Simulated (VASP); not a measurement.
# Li3Mg (Fm-3m) in VASP: a series of runs

Runs on Li3Mg. Level: PBEsol. Tasks: single point.

All numbers are computed with VASP 6.6.1; they aren't measurements. Logs are shortened: lines on timing, memory, paths and dates and some standing lists are left out, and cuts for length are marked.

## 1. The crystal as given

It takes space group Fm-3m (No. 225, cubic). The conventional cell has a = 6.858 Å, b = 6.858 Å, c = 6.858 Å, α = 90.00°, β = 90.00°, γ = 90.00°. Li (site symmetry -43m) is surrounded by 4 Li at 2.97 Å and 4 Mg at 2.97 Å. Li (site symmetry m-3m) is surrounded by 8 Li at 2.97 Å. Mg (site symmetry m-3m) is surrounded by 8 Li at 2.97 Å.

The cell comes from a database or a generator and needn't be the stable form of this composition.

## 2. Single point, PBEsol

INCAR

```
ALGO     = Normal         # electronic algorithm
EDIFF    = 1E-6           # SCF threshold, eV
ENCUT    = 520            # plane-wave cutoff, eV
GGA      = PS             # functional
ISIF     = 2              # what is computed and relaxed
ISMEAR   = -1             # smearing method
LASPH    = T              # aspherical terms in the spheres
LCHARG   = T              # write CHGCAR
LELF     = T              # ELF
LREAL    = F              # projectors in reciprocal space
LVHAR    = T            
LWAVE    = F              # write WAVECAR
NBANDS   = 14             # bands
NELM     = 100            # most SCF steps
PREC     = Accurate       # precision mode
SIGMA    = 0.05           # smearing width, eV
```

KPOINTS

```
k-points
0
Gamma
  6 6 6
```

POSCAR

```
Li3Mg
1.0
    4.8491650000      0.0000000000      0.0000000000
    2.4245825000      4.1995000771      0.0000000000
    2.4245825000      1.3998333590      3.9593266429
Li Mg
3 1
Direct
    0.2500000000      0.2500000000      0.2500000000
    0.5000000000      0.5000000000      0.5000000000
    0.7500000000      0.7500000000      0.7500000000
    0.0000000000      0.0000000000      0.0000000000
```

Potentials or basis: VASP PAW PBE potentials, release 64 (Li_sv, Mg).

The run is started by

```
> cat potpaw_PBE.64/Li_sv/POTCAR potpaw_PBE.64/Mg/POTCAR > POTCAR
> mpirun -np 1 vasp_std > vasp.out
```

OUTCAR:

```text
EDIFF = 1E-6
   ENCUT = 520
   GGA = PS
   ISIF = 2
   ISMEAR = -1
   LASPH = T
   LREAL = F
   NELM = 100
   PREC = Accurate

 ion  position               nearest neighbor table
   1  0.250  0.250  0.250-   4 2.97   4 2.97   4 2.97   4 2.97
   2  0.500  0.500  0.500-
   3  0.750  0.750  0.750-   4 2.97   4 2.97   4 2.97   4 2.97
   4  0.000  0.000  0.000-   3 2.97   1 2.97   3 2.97   1 2.97   3 2.97   1 2.97   3 2.97   1 2.97

  LATTYP: Found a face centered cubic cell.
 ALAT       =     6.8577549091

  Lattice vectors:

 A1 = (   4.8491650000,   0.0000000000,   0.0000000000)
 A2 = (   2.4245825000,   4.1995000771,   0.0000000000)
 A3 = (   2.4245825000,   1.3998333590,   3.9593266429)

Analysis of symmetry for initial positions (statically):
=====================================================================
 Subroutine PRICEL returns:
 Original cell was already a primitive cell.

 Routine SETGRP: Setting up the symmetry group for a
 face centered cubic supercell.

 Subroutine GETGRP returns: Found 48 space group operations
 (whereof 48 operations were pure point group operations)
 out of a pool of 48 trial point group operations.

The static configuration has the point symmetry O_h .

Analysis of symmetry for dynamics (positions and initial velocities):
=====================================================================
 Subroutine PRICEL returns:
 Original cell was already a primitive cell.

 Routine SETGRP: Setting up the symmetry group for a
 face centered cubic supercell.

 Subroutine GETGRP returns: Found 48 space group operations
 (whereof 48 operations were pure point group operations)
 out of a pool of 48 trial point group operations.

The dynamic configuration has the point symmetry O_h .

 Subroutine INISYM returns: Found 48 space group operations
 (whereof 48 operations are pure point group operations),
 and found     1 'primitive' translations

----------------------------------------------------------------------------------------

                                     Primitive cell

  volume of cell :      80.6280

  direct lattice vectors                    reciprocal lattice vectors
     4.849165000  0.000000000  0.000000000     0.206221071 -0.119061791 -0.084189400
     2.424582500  4.199500077  0.000000000     0.000000000  0.238123582 -0.084189400
     2.424582500  1.399833359  3.959326643     0.000000000  0.000000000  0.252568199

  length of vectors
     4.849165000  4.849165000  4.849165000     0.252568199  0.252568199  0.252568199

  position of ions in fractional coordinates (direct lattice)
     0.250000000  0.250000000  0.250000000
     0.500000000  0.500000000  0.500000000
     0.750000000  0.750000000  0.750000000
     0.000000000  0.000000000  0.000000000

  ion indices of the primitive-cell ions
   primitive index   ion index
                 1           1
                 2           2
                 3           3
                 4           4

----------------------------------------------------------------------------------------

 KPOINTS: k-points

Automatic generation of k-mesh.
 Grid dimensions read from file:
 generate k-points for:    6    6    6

 Generating k-lattice:

  Cartesian coordinates                     Fractional coordinates (reciprocal lattice)
     0.034370179 -0.019843632 -0.014031567     0.166666667  0.000000000 -0.000000000
     0.000000000  0.039687264 -0.014031567     0.000000000  0.166666667  0.000000000
     0.000000000  0.000000000  0.042094700     0.000000000  0.000000000  0.166666667

  Length of vectors
     0.042094700  0.042094700  0.042094700

  Shift w.r.t. Gamma in fractional coordinates (k-lattice)
     0.000000000  0.000000000  0.000000000

 Subroutine IBZKPT returns following result:
 ===========================================

 Found     16 irreducible k-points:

 Following reciprocal coordinates:
            Coordinates               Weight
  0.000000  0.000000  0.000000      1.000000
  0.166667  0.000000  0.000000      8.000000
  0.333333  0.000000  0.000000      8.000000
  0.500000  0.000000  0.000000      4.000000
  0.166667  0.166667  0.000000      6.000000
  0.333333  0.166667  0.000000     24.000000
[... 8 lines left out ...]
 -0.333333  0.333333  0.166667     24.000000
 -0.333333  0.500000  0.166667     12.000000
   k-points           NKPTS =     16   k-points in BZ     NKDIM =     16   number of bands    NBANDS=     14
   number of dos      NEDOS =    301   number of ions     NIONS =      4
   total plane-waves  NPLWV =  46656
   dimension x,y,z NGX =    36 NGY =   36 NGZ =   36
   dimension x,y,z NGXF=    72 NGYF=   72 NGZF=   72
   ions per type =               3   1
   NGX,Y,Z   is equivalent  to a cutoff of  12.34, 12.34, 12.34 a.u.
   NGXF,Y,Z  is equivalent  to a cutoff of  24.68, 24.68, 24.68 a.u.
 SYSTEM =  unknown system
   PREC   = accura    normal or accurate (medium, high low for compatibility)
   ISTART =      0    job   : 0-new  1-cont  2-samecut
   ICHARG =      2    charge: 1-file 2-atom 10-const
   ISPIN  =      1    spin polarized calculation?
   LNONCOLLINEAR =      F non collinear calculations
   LSORBIT =      F    spin-orbit coupling
   LASPH  =      T    aspherical Exc in radial PAW
   ENCUT  =  520.0 eV  38.22 Ry    6.18 a.u.   9.02  9.02  9.02*2*pi/ulx,y,z
   NELM   =    100;   NELMIN=  2; NELMDL= -5     # of ELM steps
   EDIFF  = 0.1E-05   stopping-criterion for ELM
   LREAL  =      F    real-space projection
   EDIFFG = 0.1E-04   stopping-criterion for IOM
   NSW    =      0    number of steps for IOM
   IBRION =     -1    ionic relax: 0-MD 1-quasi-New 2-CG
   NFREE  =      0    steps in history (QN), initial steepest desc. (CG)
   ISIF   =      2    stress and relaxation
   ISYM   =      2    0-nonsym 1-usesym 2-fastsym
   POTIM  = 0.5000    time-step for ionic-motion
   TEBEG  =    0.0;   TEEND  =   0.0 temperature during run
   PSTRESS=    0.0 pullay stress
   NELECT =      11.0000    total number of electrons
   NUPDOWN=      -1.0000    fix difference up-down
   EMIN   =  10.00;   EMAX   =-10.00  energy-range for DOS
   EFERMI =   0.00;   METHOD = LEGACY
   ISMEAR =    -1;   SIGMA  =   0.05  broadening in eV -4-tet -1-fermi 0-gaus
   EFERMI_NEDOS =   21; number of points for ismear=-14 and -15
   IALGO  =     38    algorithm
   IMIX   =      4    mixing-type and parameters
     AMIX     =   0.40;   BMIX     =  1.00
     AMIX_MAG =   1.60;   BMIX_MAG =  1.00
  volume/ion in A,a.u.               =      20.16       136.03
  Fermi-wavevector in a.u.,A,eV,Ry     =   0.842773  1.592609  9.663752  0.710266
  Thomas-Fermi vector in A             =   1.957533
   LORBIT       =      0    0 simple, 1 ext, 2 COOP (PROOUT), +10 PAW based schemes
   GGA     = PS    functional components
   LHFCALC =     F    Hartree Fock is set to
   AEXX    =    0.0000 exact exchange contribution
   IVDW    =     0    specifies the selected vdW correction
   LEPSILON=     F    determine dielectric tensor
   LRPA    =     F    only Hartree local field effects (RPA)
 non-spin polarized calculation
  energy-cutoff  :      520.00
  volume of cell :       80.63
 maximum number of plane-waves:      2200
   NGX = 17   NGY = 17   NGZ = 17

 number of electron      10.9999973 magnetization

 Free energy of the ion-electron system (eV)
  ---------------------------------------------------
  ext. energy  EPLUGINS =         0.00000000
  ---------------------------------------------------
  free energy    TOTEN  =        -7.75275666 eV

  energy without entropy =       -7.74234205  energy(sigma->0) =       -7.74754936

 E-fermi :   1.1921     XC(G=0):  -7.5640

 val. band max:        1.0574613983   @ k =  -0.3333   0.3333   0.1667
 cond. band min:       1.2752865308   @ k =   0.3333   0.3333  -0.0000
 fundamental gap:      0.2178251325
 Fermi energy:         1.1920965239

 k-point     1 :       0.0000    0.0000    0.0000
  band No.  band energies     occupation
      1     -44.5444      2.00000
      2     -44.4755      2.00000
      3     -44.4728      2.00000
      4      -3.4748      2.00000
      5       4.0202      0.00000
      6       4.0202      0.00000
      7       4.0202      0.00000
      8       4.1942      0.00000
      9       4.1942      0.00000
     10       4.1942      0.00000
     11       6.5222      0.00000
     12       6.5222      0.00000
     13       6.5222      0.00000
     14       7.5854      0.00000

 k-point     2 :       0.1667    0.0000    0.0000
  band No.  band energies     occupation
      1     -44.5439      2.00000
      2     -44.4758      2.00000
      3     -44.4732      2.00000
      4      -3.2626      2.00000
      5       2.0081      0.00000
      6       3.3354      0.00000
      7       3.3354      0.00000
      8       5.2498      0.00000
      9       5.2498      0.00000
     10       5.4611      0.00000
     11       5.4611      0.00000
     12       5.5647      0.00000
     13       6.5957      0.00000
     14       8.4675      0.00000

 k-point     3 :       0.3333    0.0000    0.0000
  band No.  band energies     occupation
      1     -44.5430      2.00000
      2     -44.4758      2.00000
      3     -44.4741      2.00000
      4      -2.6428      2.00000
      5       0.1482      2.00000
      6       3.0779      0.00000
      7       3.0779      0.00000
      8       4.0864      0.00000
      9       4.0864      0.00000
     10       5.6890      0.00000
     11       7.0082      0.00000
     12       7.1674      0.00000
     13       7.1674      0.00000
     14       9.8207      0.00000
[... 188 lines left out ...]
 k-point    15 :      -0.3333    0.3333    0.1667
  band No.  band energies     occupation
      1     -44.5422      2.00000
      2     -44.4756      2.00000
      3     -44.4754      2.00000
      4      -1.4098      2.00000
      5      -0.4610      2.00000
      6       0.7911      1.99934
      7       1.0575      1.87319
      8       4.8142      0.00000
      9       5.2443      0.00000
     10       6.7714      0.00000
     11       7.0171      0.00000
     12       8.3919      0.00000
     13       8.9833      0.00000
     14      10.1022      0.00000

 k-point    16 :      -0.3333    0.5000    0.1667
  band No.  band energies     occupation
      1     -44.5420      2.00000
      2     -44.4760      2.00000
      3     -44.4751      2.00000
      4      -1.1278      2.00000
      5      -0.1307      2.00000
      6       0.3854      2.00000
      7       0.5117      2.00000
      8       4.4626      0.00000
      9       4.9617      0.00000
     10       7.1851      0.00000
     11       7.1920      0.00000
     12       9.3883      0.00000
     13      10.1108      0.00000
     14      10.5506      0.00000

------------------------ aborting loop because EDIFF is reached ----------------------------------------

  FORCE on cell =-STRESS in cart. coord.  units (eV):
  Direction    XX          YY          ZZ          XY          YZ          ZX
  --------------------------------------------------------------------------------------
  -------------------------------------------------------------------------------------
  Total       -0.1088778     -0.1088778     -0.1088778     -0.0000000      0.0000000     -0.0000000
  in kB       -2.1635347     -2.1635347     -2.1635347     -0.0000000      0.0000000     -0.0000000
  external PRESSURE =      -2.1635347 kB  Pullay stress =       0.0000000 kB

 VOLUME and BASIS-vectors are now :
 -----------------------------------------------------------------------------
  energy-cutoff  :      520.00
  volume of cell :       80.63
      direct lattice vectors                 reciprocal lattice vectors
     4.849165000  0.000000000  0.000000000     0.206221071 -0.119061791 -0.084189400
     2.424582500  4.199500077  0.000000000     0.000000000  0.238123582 -0.084189400
     2.424582500  1.399833359  3.959326643     0.000000000  0.000000000  0.252568199

 POSITION                                       TOTAL-FORCE (eV/Angst)
 -----------------------------------------------------------------------------------
      2.42458      1.39983      0.98983         0.000000      0.000000      0.000000
      4.84917      2.79967      1.97966        -0.000000     -0.000000      0.000000
      7.27375      4.19950      2.96949        -0.000000     -0.000000     -0.000000
      0.00000      0.00000      0.00000        -0.000000     -0.000000      0.000000
 -----------------------------------------------------------------------------------
    total drift:                                0.000000      0.000000      0.000000

  FREE ENERGIE OF THE ION-ELECTRON SYSTEM (eV)
  ---------------------------------------------------
  free  energy   TOTEN  =        -7.7527566623 eV

  energy  without entropy=       -7.7423420531  energy(sigma->0) =       -7.74754936
```

It took 16 s on 1 thread of Intel Xeon Platinum 8488C (Sapphire Rapids), shared host; peak memory 0.21 GiB.

Results:

* Free energy: -7.7528 eV
* Band gap on the k mesh: none (metal or under the smearing width)

Levels at points of the mesh, in eV from the Fermi level:
| k point | band 2 | band 3 | band 4 | band 5 | band 6 | band 7 | band 8 | band 9 |
| --- | --- | --- | --- | --- | --- | --- | --- | --- |
| (0.00, 0.00, 0.00) | -45.67 | -45.66 | -4.67 | 2.83 | 2.83 | 2.83 | 3.00 | 3.00 |
| (0.50, 0.00, 0.00) | -45.67 | -45.67 | -3.14 | -2.16 | 2.10 | 2.10 | 2.18 | 2.18 |
| (0.50, 0.50, 0.00) | -45.67 | -45.67 | -2.48 | -1.56 | -0.16 | -0.16 | 1.92 | 2.70 |

Caveat: the cutoff is under 1.25 times the usual one of these potentials, so pressure, stress and relaxed cells hold a basis-set (Pulay) error; the PAW data sets were made with another functional, which shifts forces and pressure a little.

(Continued in part 2 of 2.)
